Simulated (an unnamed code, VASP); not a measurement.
# Ge (Germanium): VASP beside the unnamed code

Wanted: the spread between two codes on one cell, functional and k mesh. Of the first pair: The structure shown is the start of the unnamed-code relaxation below; VASP solves that cell, so the two are compared at the walk's first step.

Main program and level: unnamed code; plane waves, with VASP 6.6.1 beside it; r2SCAN.

## 1. The starting structure

It takes space group Imma (No. 74, orthorhombic). The conventional cell has a = 4.011 Å, b = 4.172 Å, c = 5.615 Å, α = 90.00°, β = 90.00°, γ = 90.00°. Nearest to Ge lie 4 Ge at 2.46 to 2.50 Å.

Structure file:

```cif
data_structure
_symmetry_space_group_name_H-M 'Imma'
_symmetry_Int_Tables_number 74
_cell_length_a 4.0107
_cell_length_b 4.1725
_cell_length_c 5.6148
_cell_angle_alpha 90.000
_cell_angle_beta 90.000
_cell_angle_gamma 90.000
_cell_volume 93.96
loop_
_atom_site_label
_atom_site_type_symbol
_atom_site_symmetry_multiplicity
_atom_site_Wyckoff_symbol
_atom_site_fract_x
_atom_site_fract_y
_atom_site_fract_z
_atom_site_occupancy
Ge1 Ge 4 e 0.00000 0.25000 0.37673 1
```

## 2. The unnamed code: relaxation, r2SCAN

The unnamed code runs on its PAW soft_1 files.

The two programs are compared at the cell with which this relaxation starts, whose forces are those of its first step.

The input, input.yaml:

```yaml
crystal:
  lattice:
    - [0.0571926579, 2.8932049164, 2.8074215337]
    - [2.8932049164, 0.0571926579, 2.8074215337]
    - [2.9503975741, 2.9503975741, 0.0]
  atoms:
    - { symbol: Ge, position: [0.501777329, 0.501777329, 0.4981790843] }
    - { symbol: Ge, position: [0.748222671, 0.748222671, 0.7518209157] }
  conventional_axes: [[0, 0, 1], [1, -1, 0], [1, 1, -1]]
kpoints:
  mp_grid: { grid: [12, 12, 12], shift: [0.5, 0.5, 0.5] }
hamiltonian:
  xc: r2scan
  pseudopotentials: { kind: paw, paw: { folder: soft_1 } }
scf:
  occupations: { method: gaussian, width: 0.02 }
output:
  forces: true
  stress: true
  eigenvalues: true
relax:
  adjacent_minimum: "off"
  f_tol: 0.001
  max_steps: 60
  cell: { stress_tol: 0.01, fix: [a, angles] }
```

On the command line:

```bash
$ dft run input.yaml --threads 4 --pin off --max-ram 10240MiB --backend cpu --events-out ev --progress --plain --runs-dir out
```

Numbers of over 12 decimals in the logs are rounded to 6 here.

Log:

```text
Engine: dft, aarch64-unknown-linux-gnu
Pseudopotentials: kind: paw
Pseudopotential: Ge, paw, valence charge 14, recommended cutoff 500 eV (meta_gga), soft_1/Ge.paw
Functional definition: r2SCAN
  parameter k0 = 0.174
  parameter k1 = 0.065
  parameter a1 = 4.9479
  exchange = r2scan_x(k0 = k0, k1 = k1, a1 = a1)
  correlation = r2scan_c
Crystal: 2 atoms, lattice volume = 46.981 Å³
Basis set: ecut = 500 eV, 1203 PW (Γ), exchange–correlation on 120×120×128 points (64 copies of the dense FFT grid, shifted against one another)
Bands: 18, of which v1, the nominal top of the filled ones, is band 14 counted from 1 (13 counted from 0)
Symmetry: 4 space group operations
Space group: C2/m (ITA 12), of the structure as read, at distance tolerance 3.6e-5 Å
k-points: 468 of 1728
Non-local potential: Ge, projectors of the file, l = 0: 2, l = 1: 2, l = 2: 3, l = 3: 1
PAW form: soft (Blöchl's): semilocal exchange-correlation on the pseudo side does not see the compensation charge
PAW frozen core: Ge, regenerated for the run's functional (the file was generated under x = pbe(κ = 0.804, μ = 0.219515), c = pbe(β = 0.066725))
PAW one-centre angular grid: Ge, 590 points (default); XC on 160 Gauss nodes
Initial density: superposition of atomic densities (chi_scale 0.1, normalization cell)
Initial wavefunctions: pseudopotential atomic-orbital guess
Functional: x = r2scan, c = r2scan; τ floored in thin density (d = 2e-4 eV/Å³)
iter 1 solved again at ethr=1.62e-3 eV; its pass at ethr=3.10e-3 eV (dr2=4.54e-1 eV) is discarded
SCF iter   1: F=—  HF=-8605.739124 eV  |F-HF|=—  |Δ(HF+E_count)|=         —  Δρ=3.60e-2  dr2=4.58e-1  dr2_τ=3.95e-3  ethr=1.62e-3  ⟨swp⟩=1.0  Hψ=51060  notcnv=0
preconditioner: auto → none  [insulator: Δε(μ)=0.305 eV  Ē_g=24.169 eV  σ=0.020 eV  W_gap=1.00  n_scr=14 (ndim 8)  ℏωp=28.7 eV  f_vac=0.000  D(μ)=0.00/eV (n_scr^D=0)  ε∞_Penn≈2.4]
SCF iter   2: F=—  HF=-8605.774996 eV  |F-HF|=—  |Δ(HF+E_count)|=   3.59e-2  Δρ=1.83e-2  dr2=9.76e-2  dr2_τ=6.70e-4  ethr=1.62e-3  ⟨swp⟩=2.1  Hψ=10384  notcnv=0
SCF iter   3: F=—  HF=-8605.803900 eV  |F-HF|=—  |Δ(HF+E_count)|=   2.89e-2  Δρ=2.81e-3  dr2=1.70e-3  dr2_τ=3.33e-5  ethr=3.49e-4  ⟨swp⟩=3.1  Hψ=16887  notcnv=0
SCF iter   4: F=—  HF=-8605.802296 eV  |F-HF|=—  |Δ(HF+E_count)|=   1.60e-3  Δρ=5.32e-4  dr2=5.19e-5  dr2_τ=9.54e-7  ethr=6.06e-6  ⟨swp⟩=2.1  Hψ=16899  notcnv=0
SCF iter   5: F=—  HF=-8605.802319 eV  |F-HF|=—  |Δ(HF+E_count)|=   2.32e-5  Δρ=1.28e-4  dr2=3.19e-6  dr2_τ=7.71e-8  ethr=1.86e-7  ⟨swp⟩=2.0  Hψ=14976  notcnv=0
SCF iter   6: F=-8605.802320 eV  HF=-8605.802320 eV  |F-HF|=3.33e-9  |Δ(HF+E_count)|=   1.22e-6  Δρ=1.03e-5  dr2=2.61e-8  dr2_τ=9.75e-10  ethr=3.57e-10  ⟨swp⟩=3.5  Hψ=36899  notcnv=0
SCF 1 converged in 6 iterations: F = -8605.802320 eV  dr2 = 2.61e-8
  greatest PAW one-centre occupation: 0.998 electrons in one spin orbital (limit 2), on the Ge atom at site 1 (counted from 0), in its partial waves of l = 2
relax step   1: F+E_penalty+E_count = -8605.80232038 eV  Δ(F+E_penalty+E_count) = +0.000e0 eV  max|allowed force component| = 6.550e-2 eV/Å  Δτ_max = 0.0000 Å  P = -1.830 GPa  Ω = 46.981 Å³  fix = [a, alpha, beta, gamma]  reactions: a -5.139 GPa; beta +0.008 GPa/rad  (6 SCF iters, dr2 threshold 1.00e-7 eV, accepted)
[...]
relax step   2: F+E_penalty+E_count = -8605.80273638 eV  Δ(F+E_penalty+E_count) = -4.160e-4 eV  max|allowed force component| = 1.243e-2 eV/Å  Δτ_max = 0.0040 Å  P = -1.597 GPa  Ω = 46.790 Å³  energy of the carried Pulay correction = +2.771e-5 eV  fix = [a, alpha, beta, gamma]  reactions: a -4.848 GPa; beta +0.009 GPa/rad  (4 SCF iters, dr2 threshold 2.00e-7 eV, accepted)
[...]
relax step   3: F+E_penalty+E_count = -8605.80274581 eV  Δ(F+E_penalty+E_count) = -9.431e-6 eV  max|allowed force component| = 1.339e-3 eV/Å  Δτ_max = 0.0009 Å  P = -1.625 GPa  Ω = 46.812 Å³  energy of the carried Pulay correction = +2.450e-5 eV  fix = [a, alpha, beta, gamma]  reactions: a -4.876 GPa; beta +0.009 GPa/rad  (4 SCF iters, dr2 threshold 9.66e-9 eV, accepted)
[...]
relax step   4: F+E_penalty+E_count = -8605.80274617 eV  Δ(F+E_penalty+E_count) = -3.641e-7 eV  max|allowed force component| = 4.037e-4 eV/Å  Δτ_max = 0.0002 Å  P = -1.624 GPa  Ω = 46.812 Å³  energy of the carried Pulay correction = +2.457e-5 eV  fix = [a, alpha, beta, gamma]  reactions: a -4.878 GPa; beta +0.009 GPa/rad  (4 SCF iters, dr2 threshold 3.39e-10 eV, accepted)
[...]
relax step   5: F+E_penalty+E_count = -8605.80274630 eV  Δ(F+E_penalty+E_count) = -1.214e-7 eV  max|allowed force component| = 3.937e-5 eV/Å  Δτ_max = 0.0001 Å  P = -1.625 GPa  Ω = 46.813 Å³  energy of the carried Pulay correction = +2.442e-5 eV  fix = [a, alpha, beta, gamma]  reactions: a -4.877 GPa; beta +0.009 GPa/rad  (3 SCF iters, dr2 threshold 3.38e-10 eV, accepted)
[...]
relax step   6: F+E_penalty+E_count = -8605.80272259 eV  Δ(F+E_penalty+E_count) = +2.370e-5 eV  max|allowed force component| = 3.425e-5 eV/Å  Δτ_max = 0.0000 Å  P = -1.626 GPa  Ω = 46.813 Å³  fix = [a, alpha, beta, gamma]  reactions: a -4.877 GPa; beta +0.009 GPa/rad  stress off target by 5.26e-4 GPa on what of the cell is left free  SCF on the basis re-selected at this cell (its energy is not comparable with the rows above)  (5 SCF iters)
basis re-selected at this cell: Δ(F+E_penalty+E_count) = +2.370e-5 eV, ΔP = -0.000 GPa vs the last step (what re-selecting the basis moved, of the pressure what is left beyond the Pulay correction that the steps carried, after the strain that the cell walked since its last selection, with what the two solves' SCF thresholds leave and, on support functions, any second-order correction that the steps lacked; it is no m [...]
SCF converged after 5 iterations
Free energy (F): -8605.802723 eV
Harris-Foulkes:  -8605.802723 eV  (|F-HF|=1.82e-12)
Internal energy: -8605.802723 eV  (E = F + TS)
E sigma→0 (E₀):  -8605.802723 eV
Fermi energy:    8.088207 eV
--- Per-component energies (eV) ---
  E_band       = -329.513222
  E_kinetic    = 184.123571
  E_local      = -4549.142435  (includes V_loc(G=0)·N_el)
  E_nonlocal   = 436.291299
  E_hartree    = 2166.730513
  E_xc         = -131.382711
  E_vxc        = -136.173981  (∫ρ·V_xc dr)
  E_paw        = -4052.312860  (= ΣΔE_a)
  E_vpaw       = -605.229200  (= ΣTr[D̂ρ^β])
  E_aug_tail   = -0.000009  (compensation charges beyond the density's cutoff)
  E_vtau       = 7.156495  (kinetic-family band-sum trace: ∫τ·v_τ [+ j·A + Jᵃ·Aᵃ] dr)
  E_ewald      = -2657.938569
  E_core_change = -2.171521  (= ΣΔE_core)
  E_smearing   = -0.000000  (= −TS)
  E_closure    = -0.000000  (closes the sum)
  Σ components = -8605.802723   (vs F -8605.802723, Δ=0.00e0)
--- Forces (eV/Å), atoms counted from 1 ---
  atom   1  Ge    -0.00000044    -0.00000044     0.00003425
  atom   2  Ge     0.00000044     0.00000044    -0.00003425
  max |Σ_I F_I| component: 0.00e0 eV/Å
--- Stress (GPa, compression-positive) ---
       -2.438428      -2.438611      -0.006162
       -2.438611      -2.438428      -0.006162
       -0.006162      -0.006162      -0.000526
  P = ⅓ Tr σ = -1.6258 GPa (-16.258 kbar)
--- Band table (eV; the first three rows and the last of 468) ---
  k-point 0: bands = [... 10 lower, -5.1054, 7.0703, 7.9173, 7.9188, 8.5785, 10.5977, 10.6209, 10.9451]
  k-point 1: bands = [... 10 lower, -4.9979, 5.8418, 7.4727, 7.8258, 9.3726, 10.9835, 11.0612, 11.1067]
  k-point 2: bands = [... 10 lower, -4.7279, 4.2948, 7.0225, 7.4915, 9.4155, 11.4478, 11.5308, 12.4247]
  k-point 467: bands = [... 10 lower, -3.0372, 0.2239, 5.7675, 6.5308, 9.2008, 11.8649, 12.2567, 15.9299]
--- Relaxed structure (5 steps of the walk, 5 accepted, 1 SCFs on fresh bases) ---
  F+E_penalty+E_count = -8605.80272259 eV   max|allowed force component| = 3.425e-5 eV/Å   (the final SCF, on the basis selected at the relaxed cell)
  cell:  # Å, volume = 46.8129 Å³
    - [0.057277, 2.893121, 2.797517]
    - [2.893121, 0.057277, 2.797517]
    - [2.9503975741, 2.9503975741, -3.707778747861603e-13]
  atoms:
    - { symbol: Ge, position: [0.502354, 0.502354, 0.497598] }
    - { symbol: Ge, position: [0.747646, 0.747646, 0.752402] }
```

The job ended after 66 s (4 threads of Arm Neoverse V1, shared host; peak memory 0.83 GiB).

(Continued in part 2 of 4.)

[Lines on the potential files, build, host, timing and source positions are cut from VASP's logs without a mark.]

[Logs are printed without paths, hosts, clocks, repeated set-up lines and the standing remarks that a program may print on its own settings, such as how far it seeks lower states.]

[Hosts, paths, dates, database ids (printed as entryN), source tags and the programs' standing remarks are cut or masked in the printed files.]

[VASP runs that did not converge can be left out without a line of their own.]
